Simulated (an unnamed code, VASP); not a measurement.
**KF (Carobbiite) in two plane-wave programs**

One calculation is typed for both programs; each brings its own data sets. How far apart do they land? The structure shown is the end of the unnamed-code relaxation below.

Program: the unnamed code. Level of theory: plane waves, with VASP 6.6.1 beside it; HSE06. Results are calculated unless marked as measured.

### Step 1. Set-up

It takes space group Fm-3m (No. 225, cubic). Conventional cell: a = 5.370 Å, b = 5.370 Å, c = 5.370 Å, α = 90.00°, β = 90.00°, γ = 90.00°. K has 6 F at 2.68 Å nearest. F has 6 K at 2.68 Å nearest. Farther neighbours and most contacts between anions are not listed.

### Step 2. The unnamed code: relaxation, HSE06

The unnamed code runs on its default PAW (the set named soft_2) files.

This run makes the geometry at which the two programs are then compared.

input.yaml reads:

```yaml
crystal:
  lattice:
    - [0.0, 2.67185, 2.67185]
    - [2.67185, 0.0, 2.67185]
    - [2.67185, 2.67185, 0.0]
  atoms:
    - { symbol: K, position: [0.0, 0.0, 0.0] }
    - { symbol: F, position: [0.5, 0.5, 0.5] }
kpoints:
  mp_grid: { grid: [6, 6, 6] }
hamiltonian:
  xc: hse06
scf:
  occupations: { method: gaussian, width: 0.02 }
output:
  forces: true
  stress: true
  eigenvalues: true
relax:
  adjacent_minimum: "off"
  f_tol: 0.005
  max_steps: 15
  cell: { stress_tol: 0.03 }
```

On the command line:

```sh
dft run input.yaml --threads 4 --pin off --max-ram 8192MiB --backend cpu --events-out ev --progress --plain --runs-dir out
```

Numbers of over 12 decimals in the logs are rounded to 6 here.

The log of the run:

```text
Engine: dft, aarch64-unknown-linux-gnu
Pseudopotentials: kind: paw
Pseudopotential: K, paw, valence charge 9, recommended cutoff 420 eV (normal), K.paw
Pseudopotential: F, paw, valence charge 7, recommended cutoff 420 eV (normal), F.paw
Functional definition: HSE06
  parameter a = 0.25
  parameter omega = 0.11/bohr
  exchange = pbe_x - a*pbe_x_sr(omega) + a*exact_x_sr(omega)
  correlation = pbe_c
Crystal: 2 atoms, lattice volume = 38.148 Å³
Basis set: ecut = 420 eV, 725 PW (Γ), exchange–correlation on 54×54×54 points (8 copies of the dense FFT grid, shifted against one another)
Bands: 12, of which v1, the nominal top of the filled ones, is band 8 counted from 1 (7 counted from 0)
Symmetry: 48 space group operations
Space group: Fm-3m (ITA 225), of the structure as read, at distance tolerance 3.4e-5 Å
k-points: 16 of 216
Non-local potential: K, projectors of the file, l = 0: 3, l = 1: 2, l = 2: 2
Non-local potential: F, projectors of the file, l = 0: 2, l = 1: 2, l = 2: 1
PAW form: soft (Blöchl's): semilocal exchange-correlation on the pseudo side does not see the compensation charge
PAW frozen core: K, regenerated for the run's functional, and the local potential with it (the file was generated under x = pbe(κ = 0.804, μ = 0.219515), c = pbe(β = 0.066725))
PAW frozen core: F, regenerated for the run's functional, and the local potential with it (the file was generated under x = pbe(κ = 0.804, μ = 0.219515), c = pbe(β = 0.066725))
PAW one-centre angular grid: K, 110 points (default); XC on 64 Gauss nodes
PAW one-centre angular grid: F, 110 points (default); XC on 64 Gauss nodes
Initial density: superposition of atomic densities (neutral atoms: chi_scale 0, normalization atom), corrected by the library's trained network
Initial wavefunctions: pseudopotential atomic-orbital guess
Functional: x = pbe(κ = 0.804, μ = 0.219515), c = pbe(β = 0.066725), warm-up for x = pbe(κ = 0.804, μ = 0.219515) + 0.25 (exact − pbe) at short range (hse, ω = 0.207870 Å⁻¹), c = pbe(β = 0.066725); HSE06 as pw.x's `hse` composes it (authors' and Libxc's form: `xc: wpbeh`)
SCF iter   1: F=—  HF=-2348.795440 eV  |F-HF|=—  |Δ(HF+E_count)|=         —  Δρ=6.75e-4  dr2=1.14e-4  ethr=1.77e-3  ⟨swp⟩=2.1  Hψ=1464  notcnv=0
preconditioner: auto → none  [insulator: Δε(μ)=6.178 eV  Ē_g=17.614 eV  σ=0.020 eV  W_gap=1.00  n_scr=14 (ndim 8)  ℏωp=22.5 eV  f_vac=0.122  D(μ)=0.00/eV (n_scr^D=0)]
SCF iter   2: F=-2348.795611 eV  HF=-2348.795575 eV  |F-HF|=3.63e-5  |Δ(HF+E_count)|=   1.34e-4  Δρ=3.97e-4  dr2=2.55e-5  ethr=7.10e-7  ⟨swp⟩=4.0  Hψ=545  notcnv=0  defer=6
SCF 1 stopped early in 2 iterations: F = -2348.795611 eV  dr2 = 2.55e-5
  greatest PAW one-centre occupation: 0.988 electrons in one spin orbital (limit 2), on the K atom at site 0 (counted from 0), in its partial waves of l = 0
Initial density: handed on by an earlier stage of this run
Initial wavefunctions: those handed on with the density
Functional: x = pbe(κ = 0.804, μ = 0.219515) + 0.25 (exact − pbe) at short range (hse, ω = 0.207870 Å⁻¹), c = pbe(β = 0.066725); HSE06 as pw.x's `hse` composes it (authors' and Libxc's form: `xc: wpbeh`)
Exchange kernel: α = 0.2500, screened, ω = 0.2079 Å⁻¹, Wigner–Seitz truncation, v(0) = 1046.2740 eV·Å³, q-mesh 6×6×6, nearest image of the exchange supercell L = 22.67 Å, pair-density grid 15×15×15, without the augmentation charges, whose exchange is taken in its separable form by FFT convolution over the k-point mesh (sized by the pseudopotential files, 24×24×24 at the most), smooth part of the exact exchange by density-matrix convolution
Frozen-core exchange: fock
SCF iter   1: F=—  HF=-2349.498126 eV  |F-HF|=—  |Δ(HF+E_count)|=         —  Δρ=7.89e-3  dr2=2.94e-2  ethr=1.59e-6  ⟨swp⟩=7.3  Hψ=951  notcnv=0
preconditioner: auto → none  [insulator: Δε(μ)=8.392 eV  Ē_g=20.304 eV  σ=0.020 eV  W_gap=1.00  n_scr=14 (ndim 8)  ℏωp=22.5 eV  f_vac=0.122  D(μ)=0.00/eV (n_scr^D=0)]
SCF iter   2: F=—  HF=-2349.490552 eV  |F-HF|=—  |Δ(HF+E_count)|=   7.57e-3  Δρ=6.05e-3  dr2=4.95e-3  ethr=1.59e-6  ⟨swp⟩=5.1  Hψ=734  notcnv=0  defer=1
SCF iter   3: F=—  HF=-2349.491993 eV  |F-HF|=—  |Δ(HF+E_count)|=   1.44e-3  Δρ=2.10e-3  dr2=8.35e-4  ethr=1.59e-6  ⟨swp⟩=4.8  Hψ=602  notcnv=0
SCF iter   4: F=—  HF=-2349.491688 eV  |F-HF|=—  |Δ(HF+E_count)|=   3.05e-4  Δρ=9.06e-4  dr2=2.07e-4  ethr=1.59e-6  ⟨swp⟩=2.0  Hψ=321  notcnv=0
iter 5 solved again at ethr=1.04e-8 eV; its pass at ethr=1.04e-6 eV (dr2=1.67e-6 eV) is discarded
SCF iter   5: F=—  HF=-2349.491619 eV  |F-HF|=—  |Δ(HF+E_count)|=   6.90e-5  Δρ=9.46e-5  dr2=3.08e-5  ethr=1.04e-8  ⟨swp⟩=3.9  Hψ=760  notcnv=0
[...]
SCF iter   5: F=-2349.492683 eV  HF=-2349.492683 eV  |F-HF|=1.85e-9  |Δ(HF+E_count)|=   1.44e-8  Δρ=4.81e-6  dr2=1.85e-8  ethr=5.91e-10  ⟨swp⟩=3.0  Hψ=384  notcnv=0
SCF 13 stopped early in 5 iterations: F = -2349.492683 eV  dr2 = 1.85e-8
hybrid outer 1: dexx = +4.874e-5 eV, tail = 2.71e-7 eV
[...]
hybrid outer 3: dexx = +2.956e-12 eV, tail = 1.34e-12 eV, Δε = 5.19e-6 eV (about 5.14e-7 eV left of the loop's levels), ΔF = 5.26e-30 eV/Å (tail inf)
relax step   5: F+E_penalty+E_count = -2349.49268433 eV  Δ(F+E_penalty+E_count) = +3.738e-5 eV  max|allowed force component| = 9.466e-30 eV/Å  Δτ_max = 0.0000 Å  P = +0.003 GPa  Ω = 38.709 Å³  energy of the carried Pulay correction = -4.340e-5 eV  (11 SCF iters, accepted)
Exchange kernel: α = 0.2500, screened, ω = 0.2079 Å⁻¹, Wigner–Seitz truncation, v(0) = 1046.3151 eV·Å³, q-mesh 6×6×6, nearest image of the exchange supercell L = 22.78 Å, pair-density grid 15×15×15, without the augmentation charges, whose exchange is taken in its separable form by FFT convolution over the k-point mesh (sized by the pseudopotential files, 24×24×24 at the most), smooth part of the exact exchange by density-matrix convolution
Frozen-core exchange: fock
iter 1 solved again at ethr=1.00e-12 eV; its pass at ethr=1.00e-1 eV (dr2=4.39e-13 eV) is discarded
SCF iter   1: F=—  HF=-2349.492684 eV  |F-HF|=—  |Δ(HF+E_count)|=         —  Δρ=5.18e-8  dr2=6.99e-13  ethr=1.00e-12  ⟨swp⟩=19.3  Hψ=1716  notcnv=8  reapply=1
preconditioner: auto → none  [insulator: Δε(μ)=8.518 eV  Ē_g=20.734 eV  σ=0.020 eV  W_gap=1.00  n_scr=14 (ndim 8)  ℏωp=22.3 eV  f_vac=0.155  D(μ)=0.00/eV (n_scr^D=0)]
SCF iter   2: F=-2349.492684 eV  HF=-2349.492684 eV  |F-HF|=4.55e-13  |Δ(HF+E_count)|=  1.36e-12  Δρ=2.02e-8  dr2=1.29e-13  ethr=1.00e-12  ⟨swp⟩=2.0  Hψ=320  notcnv=0
SCF 16 converged in 2 iterations: F = -2349.492684 eV  dr2 = 1.29e-13
hybrid outer 1: dexx = +4.263e-14 eV, tail = 2.16e-13 eV
Exchange kernel: α = 0.2500, screened, ω = 0.2079 Å⁻¹, Wigner–Seitz truncation, v(0) = 1046.3151 eV·Å³, q-mesh 6×6×6, nearest image of the exchange supercell L = 22.78 Å, pair-density grid 15×15×15, without the augmentation charges, whose exchange is taken in its separable form by FFT convolution over the k-point mesh (sized by the pseudopotential files, 24×24×24 at the most), smooth part of the exact exchange by density-matrix convolution
Frozen-core exchange: fock
SCF iter   1: F=—  HF=-2349.492684 eV  |F-HF|=—  |Δ(HF+E_count)|=         —  Δρ=1.73e-8  dr2=5.86e-14  ethr=1.00e-12  ⟨swp⟩=15.3  Hψ=974  notcnv=0
preconditioner: auto → none  [insulator: Δε(μ)=8.098 eV  Ē_g=20.135 eV  σ=0.020 eV  W_gap=1.00  n_scr=14 (ndim 8)  ℏωp=22.3 eV  f_vac=0.155  D(μ)=0.00/eV (n_scr^D=0)]
SCF iter   2: F=-2349.492684 eV  HF=-2349.492684 eV  |F-HF|=4.55e-13  |Δ(HF+E_count)|=    0.00e0  Δρ=7.04e-9  dr2=8.87e-15  ethr=1.00e-12  ⟨swp⟩=2.0  Hψ=320  notcnv=0
SCF 17 converged in 2 iterations: F = -2349.492684 eV  dr2 = 8.87e-15
  Residual-converged pass: ⟨swp⟩=3.0  Hψ=368  notcnv=0  max |occ|·‖R‖ = 5.5e-9 eV (tolerance 1.0e-8 eV)  dr2=1.26e-14  dr2_onsite=9.75e-15  max |Δocc| = 0.0e0
hybrid outer 2: dexx = +1.421e-14 eV, tail = 3.73e-14 eV, Δε = 5.61e-7 eV (about 9.09e-7 eV left of the loop's levels)
relax step   6: F+E_penalty+E_count = -2349.49268433 eV  Δ(F+E_penalty+E_count) = -9.095e-13 eV  max|allowed force component| = 2.498e-30 eV/Å  Δτ_max = 0.0000 Å  P = +0.004 GPa  Ω = 38.709 Å³  stress off target by 3.50e-3 GPa  SCF on the basis re-selected at this cell (its energy is not comparable with the rows above)  (4 SCF iters)
basis re-selected at this cell: Δ(F+E_penalty+E_count) = -9.095e-13 eV, ΔP = +0.001 GPa vs the last step (what re-selecting the basis moved, of the pressure what is left beyond the Pulay correction that the steps carried, after the strain that the cell walked since its last selection, with what the two solves' SCF thresholds leave and, on support functions, any second-order correction that the steps lacked; it is no  [...]
hybrid SCF converged: 2 outer / 4 inner (+0 warm-up), last move |dexx| = 1.42e-14 eV, tail = 3.73e-14 eV
Stability not checked: this state was not tested for a lower state beside it, because the functional holds exact exchange (a hybrid, or Hartree-Fock), whose exchange loop this test does not read (fock_operator; see scf.lower_state_search)
Free energy (F): -2349.492684 eV
Frozen-core exchange: fock
Harris-Foulkes:  -2349.492684 eV  (|F-HF|=4.55e-13)
Internal energy: -2349.492684 eV  (E = F + TS)
E sigma→0 (E₀):  -2349.492684 eV
Fermi energy:    3.823607 eV
--- Per-component energies (eV) ---
  E_band       = -159.230816
  E_kinetic    = 464.210074
  E_local      = -1120.703042  (includes V_loc(G=0)·N_el)
  E_nonlocal   = 84.548561
  E_hartree    = 405.603296
  E_xc         = -172.989142
  E_vxc        = -213.350228  (∫ρ·V_xc dr)
  E_exx        = -50.825146  (= α·E_x^exact, valence–valence)
  E_paw        = -975.902870  (= ΣΔE_a)
  E_vpaw       = -83.494528  (= ΣTr[D̂ρ^β])
  E_aug_tail   = 0.002047  (compensation charges beyond the density's cutoff)
  E_ewald      = -983.265138
  E_core_change = -0.171325  (= ΣΔE_core)
  E_smearing   = -0.000000  (= −TS)
  E_closure    = 0.000000  (closes the sum)
  Σ components = -2349.492684   (vs F -2349.492684, Δ=0.00e0)
--- Forces (eV/Å), atoms counted from 1 ---
  atom   1  K      0.00000000    -0.00000000     0.00000000
  atom   2  F      0.00000000     0.00000000     0.00000000
  max |Σ_I F_I| component: 1.55e-29 eV/Å
--- Stress (GPa, compression-positive) ---
        0.003504      -0.000000      -0.000000
       -0.000000       0.003504      -0.000000
       -0.000000      -0.000000       0.003504
  P = ⅓ Tr σ = 0.0035 GPa (0.035 kbar)
--- Band table (eV; the first three rows and the last of 16) ---
  k-point 0: bands = [... 4 lower, -9.7722, -0.2255, -0.2255, -0.2255, 7.8724, 12.7516, 12.7516, 12.7516]
  k-point 1: bands = [... 4 lower, -9.7801, -0.4426, -0.3125, -0.3125, 8.6135, 12.2950, 13.1291, 13.1291]
  k-point 2: bands = [... 4 lower, -9.7956, -0.8206, -0.4822, -0.4822, 10.2120, 11.9644, 13.8978, 13.8978]
  k-point 15: bands = [... 4 lower, -9.8875, -0.5400, -0.4082, -0.3373, 10.8305, 12.4927, 13.0105, 15.7277]
--- Relaxed structure (4 steps of the walk, 4 accepted, 2 SCFs on fresh bases) ---
  F+E_penalty+E_count = -2349.49268433 eV   max|allowed force component| = 2.498e-30 eV/Å   (the final SCF, on the basis selected at the relaxed cell)
  cell:  # Å, volume = 38.7085 Å³
    - [0, 2.684884, 2.684884]
    - [2.684884, 0, 2.684884]
    - [2.684884, 2.684884, 0]
  atoms:
    - { symbol: K, position: [0, 0, 0] }
    - { symbol: F, position: [0.5, 0.5, 0.5] }
```

Elapsed: 28 s, on 4 threads of Arm Neoverse V1, shared host; peak memory 0.9 GiB.

(Part 1 of 2 ends here.)

[Lines on the potential files, build, host, timing and source positions are cut from VASP's logs without a mark.]

[Logs are printed without paths, hosts, clocks, repeated set-up lines and the standing remarks that a program may print on its own settings, such as how far it seeks lower states.]

[Hosts, paths, dates, database ids (printed as entryN), source tags and the programs' standing remarks are cut or masked in the printed files.]

[VASP runs that did not converge can be left out without a line of their own.]
